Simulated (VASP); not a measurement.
ZnTe (zinc blende): the band gap from VASP (plane waves, PAW) at several levels of theory. Gaps are without spin-orbit coupling. Each level names its cell: its own relaxed one, PBE's, or the starting one. A gap is the smallest over the k-mesh and a band path; hybrids may have named points in place of the path, and GW has the mesh alone. mBJ is a potential without an energy functional, so only the levels count. The errors mix the missing spin-orbit coupling with the functional's own.

```json
[
 {"level": "LDA (own cell)", "band gap (eV)": "1.30", "error against measurement (eV)": "-1.13"},
 {"level": "PBE (own cell)", "band gap (eV)": "1.06", "error against measurement (eV)": "-1.37"},
 {"level": "PBEsol (own cell)", "band gap (eV)": "1.23", "error against measurement (eV)": "-1.20"},
 {"level": "RPBE (own cell)", "band gap (eV)": "1.02", "error against measurement (eV)": "-1.41"},
 {"level": "AM05 (own cell)", "band gap (eV)": "1.25", "error against measurement (eV)": "-1.18"},
 {"level": "PBE-D3(BJ) (own cell)", "band gap (eV)": "1.28", "error against measurement (eV)": "-1.15"},
 {"level": "PBE-D4 (own cell)", "band gap (eV)": "1.28", "error against measurement (eV)": "-1.15"},
 {"level": "optB88-vdW (own cell)", "band gap (eV)": "0.98", "error against measurement (eV)": "-1.45"},
 {"level": "rev-vdW-DF2 (own cell)", "band gap (eV)": "1.05", "error against measurement (eV)": "-1.38"},
 {"level": "revTPSS (own cell)", "band gap (eV)": "1.51", "error against measurement (eV)": "-0.92"},
 {"level": "SCAN (own cell)", "band gap (eV)": "1.62", "error against measurement (eV)": "-0.81"},
 {"level": "r2SCAN (own cell)", "band gap (eV)": "1.79", "error against measurement (eV)": "-0.64"},
 {"level": "r2SCAN+rVV10 (own cell)", "band gap (eV)": "1.83", "error against measurement (eV)": "-0.60"},
 {"level": "mBJ (TB09) (PBE cell)", "band gap (eV)": "2.28", "error against measurement (eV)": "-0.15"},
 {"level": "HSEsol (PBE cell)", "band gap (eV)": "1.83", "error against measurement (eV)": "-0.60"},
 {"level": "PBE0 (PBE cell)", "band gap (eV)": "2.55", "error against measurement (eV)": "+0.12"},
 {"level": "B3LYP (PBE cell)", "band gap (eV)": "2.17", "error against measurement (eV)": "-0.26"},
 {"level": "Hartree-Fock (PBE cell)", "band gap (eV)": "7.03", "error against measurement (eV)": "+4.60"}
]
```

Measured: 2.43 eV (as given by Anna Miglio et al., npj Computational Materials (2020), arXiv:2011.12765; zero-point renormalisation of 40 meV (experimental, the table's column) added back).

The cell of the LDA (own cell) run:

```cif
data_TeZn
_chemical_formula_sum 'Zn1 Te1'
_space_group_name_H-M_alt 'P 1'
_space_group_IT_number 1
_cell_length_a 4.24513
_cell_length_b 4.24513
_cell_length_c 4.24513
_cell_angle_alpha 60.000
_cell_angle_beta 60.000
_cell_angle_gamma 60.000
loop_
_space_group_symop_operation_xyz
  'x, y, z'
loop_
_atom_site_label
_atom_site_type_symbol
_atom_site_fract_x
_atom_site_fract_y
_atom_site_fract_z
_atom_site_occupancy
Zn1 Zn 0.00000 0.00000 0.00000 1
Te1 Te 0.25000 0.25000 0.25000 1
```

Only levels that ran to the end are used. Left out are those held back, those with too coarse a band path, GW runs whose mesh misses a band edge, hybrids' fits of cells that aren't cubic and levels without matching references; a question may draw on a part of the rest.

The compound is ZnTe in the zinc blende structure.
